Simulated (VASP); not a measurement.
# TeAs (I4/mmm) in VASP: single point with r2SCAN

Aim: the single point of TeAs with r2SCAN.

All numbers are computed with VASP 6.6.1; they aren't measurements. Logs are shortened: lines on timing, memory, paths and dates and some standing lists are left out, and cuts for length are marked.

### 1 The cell of the first run

It takes space group I4/mmm (No. 139, tetragonal). The conventional cell has a = 4.197 Å, b = 4.197 Å, c = 6.158 Å, α = 90.00°, β = 90.00°, γ = 90.00°. Te (site symmetry 4/mmm) has 6 As at 2.97 to 3.08 Å within 3.9 Å. As (site symmetry 4/mmm) has 6 Te at 2.97 to 3.08 Å within 3.9 Å.

### 2 Single point, r2SCAN (strain +0.0375 x Voigt [0, 1, 0, 0, 0, 0])

File POSCAR:

```
TeAs
1.0
    0.0000000000      3.0789545125      2.9676670000
    2.9676670000      0.0000000000      2.9676670000
    2.9676670000      3.0789545125      0.0000000000
Te As
1 1
Direct
    0.5000000000      0.5000000000      0.5000000000
    0.0000000000      0.0000000000      0.0000000000
```

File INCAR.step1:

```
ALGO     = Normal         # electronic algorithm
EDIFF    = 1E-4           # SCF threshold, eV
ENCUT    = 520            # plane-wave cutoff, eV
GGA      = PE             # functional
ISMEAR   = 0              # smearing method
LASPH    = True           # aspherical terms in the spheres
LCHARG   = False          # write CHGCAR
LREAL    = False          # projectors in reciprocal space
LWAVE    = True           # write WAVECAR
NBANDS   = 12             # bands
NELM     = 100            # most SCF steps
PREC     = Accurate       # precision mode
SIGMA    = 0.15           # smearing width, eV
```

File INCAR.step2:

```
ALGO     = Normal         # electronic algorithm
EDIFF    = 1E-6           # SCF threshold, eV
ENCUT    = 520            # plane-wave cutoff, eV
ISIF     = 2              # what is computed and relaxed
ISMEAR   = 0              # smearing method
ISTART   = 1            
LASPH    = True           # aspherical terms in the spheres
LCHARG   = False          # write CHGCAR
LMIXTAU  = True         
LREAL    = False          # projectors in reciprocal space
LWAVE    = False          # write WAVECAR
METAGGA  = R2SCAN         # meta-GGA
NBANDS   = 12             # bands
NELM     = 100            # most SCF steps
PREC     = Accurate       # precision mode
SIGMA    = 0.15           # smearing width, eV
```

File KPOINTS:

```
k-points
0
Gamma
  14 14 14
```

Potentials or basis: VASP PAW PBE potentials, release 64 (Te, As).

Started as:

```console
cat potpaw_PBE.64/Te/POTCAR potpaw_PBE.64/As/POTCAR > POTCAR
cp INCAR.step1 INCAR
mpirun -np 1 vasp_std > vasp.out
cp INCAR.step2 INCAR
mpirun -np 1 vasp_std > vasp.out
```

OUTCAR:

```text
EDIFF = 1E-6
   ENCUT = 520
   ISIF = 2
   ISMEAR = 0
   ISTART = 1
   LASPH = True
   LREAL = False
   METAGGA = R2SCAN
   NELM = 100
   PREC = Accurate

 ion  position               nearest neighbor table
   1  0.500  0.500  0.500-   2 2.97   2 2.97   2 2.97   2 2.97   2 3.08   2 3.08
   2  0.000  0.000  0.000-   1 2.97   1 2.97   1 2.97   1 2.97   1 3.08   1 3.08

  LATTYP: Found a body centered tetragonal cell.
 ALAT       =     4.1969149200
 C/A-ratio  =     1.4672465710

  Lattice vectors:

 A1 = (   0.0000000000,  -3.0789545125,   2.9676670000)
 A2 = (   0.0000000000,  -3.0789545125,  -2.9676670000)
 A3 = (   2.9676670000,   3.0789545125,   0.0000000000)

Analysis of symmetry for initial positions (statically):
=====================================================================
 Subroutine PRICEL returns:
 Original cell was already a primitive cell.

 Routine SETGRP: Setting up the symmetry group for a
 body centered tetragonal supercell.

 Subroutine GETGRP returns: Found 16 space group operations
 (whereof 16 operations were pure point group operations)
 out of a pool of 16 trial point group operations.

The static configuration has the point symmetry D_4h.

Analysis of symmetry for dynamics (positions and initial velocities):
=====================================================================
 Subroutine PRICEL returns:
 Original cell was already a primitive cell.

 Routine SETGRP: Setting up the symmetry group for a
 body centered tetragonal supercell.

 Subroutine GETGRP returns: Found 16 space group operations
 (whereof 16 operations were pure point group operations)
 out of a pool of 16 trial point group operations.

The dynamic configuration has the point symmetry D_4h.

 Subroutine INISYM returns: Found 16 space group operations
 (whereof 16 operations are pure point group operations),
 and found     1 'primitive' translations

----------------------------------------------------------------------------------------

                                     Primitive cell

  volume of cell :      54.2330

  direct lattice vectors                    reciprocal lattice vectors
     0.000000000  3.078954513  2.967667000    -0.168482515  0.162392786  0.168482515
     2.967667000  0.000000000  2.967667000     0.168482515 -0.162392786  0.168482515
     2.967667000  3.078954513  0.000000000     0.168482515  0.162392786 -0.168482515

  length of vectors
[... 91 lines left out ...]
   TEBEG  =    0.0;   TEEND  =   0.0 temperature during run
   PSTRESS=    0.0 pullay stress
   NELECT =      11.0000    total number of electrons
   NUPDOWN=      -1.0000    fix difference up-down
   EMIN   =  10.00;   EMAX   =-10.00  energy-range for DOS
   EFERMI =   0.00;   METHOD = LEGACY
   ISMEAR =     0;   SIGMA  =   0.15  broadening in eV -4-tet -1-fermi 0-gaus
   EFERMI_NEDOS =   21; number of points for ismear=-14 and -15
   IALGO  =     38    algorithm
   IMIX   =      4    mixing-type and parameters
     AMIX     =   0.40;   BMIX     =  1.00
     AMIX_MAG =   1.60;   BMIX_MAG =  1.00
  volume/ion in A,a.u.               =      27.12       182.99
  Fermi-wavevector in a.u.,A,eV,Ry     =   0.961873  1.817677 12.588113  0.925200
  Thomas-Fermi vector in A             =   2.091283
   LORBIT       =      0    0 simple, 1 ext, 2 COOP (PROOUT), +10 PAW based schemes
   METAGGA = R2SCAN    functional components
   LHFCALC =     F    Hartree Fock is set to
   AEXX    =    0.0000 exact exchange contribution
   IVDW    =     0    specifies the selected vdW correction
   LEPSILON=     F    determine dielectric tensor
   LRPA    =     F    only Hartree local field effects (RPA)
 non-spin polarized calculation
 Gauss-broadening in eV      SIGMA  =   0.15
  energy-cutoff  :      520.00
  volume of cell :       54.23
 maximum number of plane-waves:      1480
   NGX = 15   NGY = 15   NGZ = 15

 number of electron      11.0000001 magnetization

 Free energy of the ion-electron system (eV)
  ---------------------------------------------------
  ext. energy  EPLUGINS =         0.00000000
  ---------------------------------------------------
  free energy    TOTEN  =       -39.79166337 eV

  energy without entropy =      -39.78115169  energy(sigma->0) =      -39.78640753

 E-fermi :   5.8002     XC(G=0): -10.0851

 val. band max:        5.7925370501   @ k =   0.1429   0.4286   0.0714
 cond. band min:       5.8030595629   @ k =   0.4286  -0.2857   0.2857
 fundamental gap:      0.0105225128
 Fermi energy:         5.8001741955

 k-point     1 :       0.0000    0.0000    0.0000
  band No.  band energies     occupation
      1      -8.7286      2.00000
      2      -1.4800      2.00000
      3       2.9370      2.00000
      4       2.9370      2.00000
      5       3.5337      2.00000
      6       7.5136      0.00000
      7       8.5177      0.00000
      8       8.5177      0.00000
      9      11.0673      0.00000
     10      11.4191      0.00000
     11      11.4191      0.00000
     12      12.8081      0.00000
[... 331 lines left out ...]
 k-point    24 :       0.2857    0.1429   -0.0000
  band No.  band energies     occupation
      1      -7.8974      2.00000
      2      -3.3535      2.00000
      3       2.3363      2.00000
      4       2.7975      2.00000
      5       4.0373      2.00000
      6       5.8169      0.87460
      7       7.4133      0.00000
      8       8.2852      0.00000
      9      10.3534      0.00000
     10      13.5442      0.00000
     11      13.8774      0.00000
     12      14.5110      0.00000

 [... further k-points ...]

------------------------ aborting loop because EDIFF is reached ----------------------------------------

  FORCE on cell =-STRESS in cart. coord.  units (eV):
  Direction    XX          YY          ZZ          XY          YZ          ZX
  --------------------------------------------------------------------------------------
  -------------------------------------------------------------------------------------
  Total       -0.7181200     -1.7522114     -0.7181200     -0.0000000      0.0000000      0.0000000
  in kB      -21.2150473    -51.7646735    -21.2150473     -0.0000000      0.0000000      0.0000000
  external PRESSURE =     -31.3982560 kB  Pullay stress =       0.0000000 kB

 VOLUME and BASIS-vectors are now :
 -----------------------------------------------------------------------------
  energy-cutoff  :      520.00
  volume of cell :       54.23
      direct lattice vectors                 reciprocal lattice vectors
     0.000000000  3.078954513  2.967667000    -0.168482515  0.162392786  0.168482515
     2.967667000  0.000000000  2.967667000     0.168482515 -0.162392786  0.168482515
     2.967667000  3.078954513  0.000000000     0.168482515  0.162392786 -0.168482515

 POSITION                                       TOTAL-FORCE (eV/Angst)
 -----------------------------------------------------------------------------------
      2.96767      3.07895      2.96767         0.000000     -0.000000      0.000000
      0.00000      0.00000      0.00000        -0.000000      0.000000      0.000000
 -----------------------------------------------------------------------------------
    total drift:                                0.000000     -0.000000     -0.000000

  FREE ENERGIE OF THE ION-ELECTRON SYSTEM (eV)
  ---------------------------------------------------
  free  energy   TOTEN  =       -39.7916633691 eV

  energy  without entropy=      -39.7811516856  energy(sigma->0) =      -39.78640753
```

Wall time 4 min (1 thread of AMD EPYC 9R45 (Zen 5), shared host); peak memory 0.29 GiB.

What came out:

- Free energy: -39.7917 eV
- Pressure: -3.1 GPa
- Band gap on the k mesh: zero (an odd number of electrons rules out a gap without spin polarisation)

Levels at points of the mesh, in eV from the Fermi level:
| k point | band 2 | band 3 | band 4 | band 5 | band 6 | band 7 | band 8 | band 9 |
| --- | --- | --- | --- | --- | --- | --- | --- | --- |
| (0.00, 0.00, 0.00) | -7.28 | -2.86 | -2.86 | -2.27 | 1.71 | 2.72 | 2.72 | 5.27 |
| (0.50, 0.00, 0.00) | -11.62 | -1.78 | -1.66 | -1.25 | -1.18 | -1.15 | -0.37 | 8.83 |
| (0.50, 0.50, 0.00) | -9.98 | -6.47 | -4.76 | -4.21 | 2.73 | 3.56 | 4.55 | 5.95 |
| (0.50, 0.00, 0.50) | -9.49 | -6.32 | -4.42 | -4.42 | 2.79 | 4.20 | 4.20 | 5.31 |

Caveat: the cell differs from its parent crystal (strain +0.0375 x Voigt [0, 1, 0, 0, 0, 0]); the cell stands under tension; the PAW data sets were made with another functional, which shifts forces and pressure a little; spin-orbit coupling is left out, which moves the levels of the heavy elements.
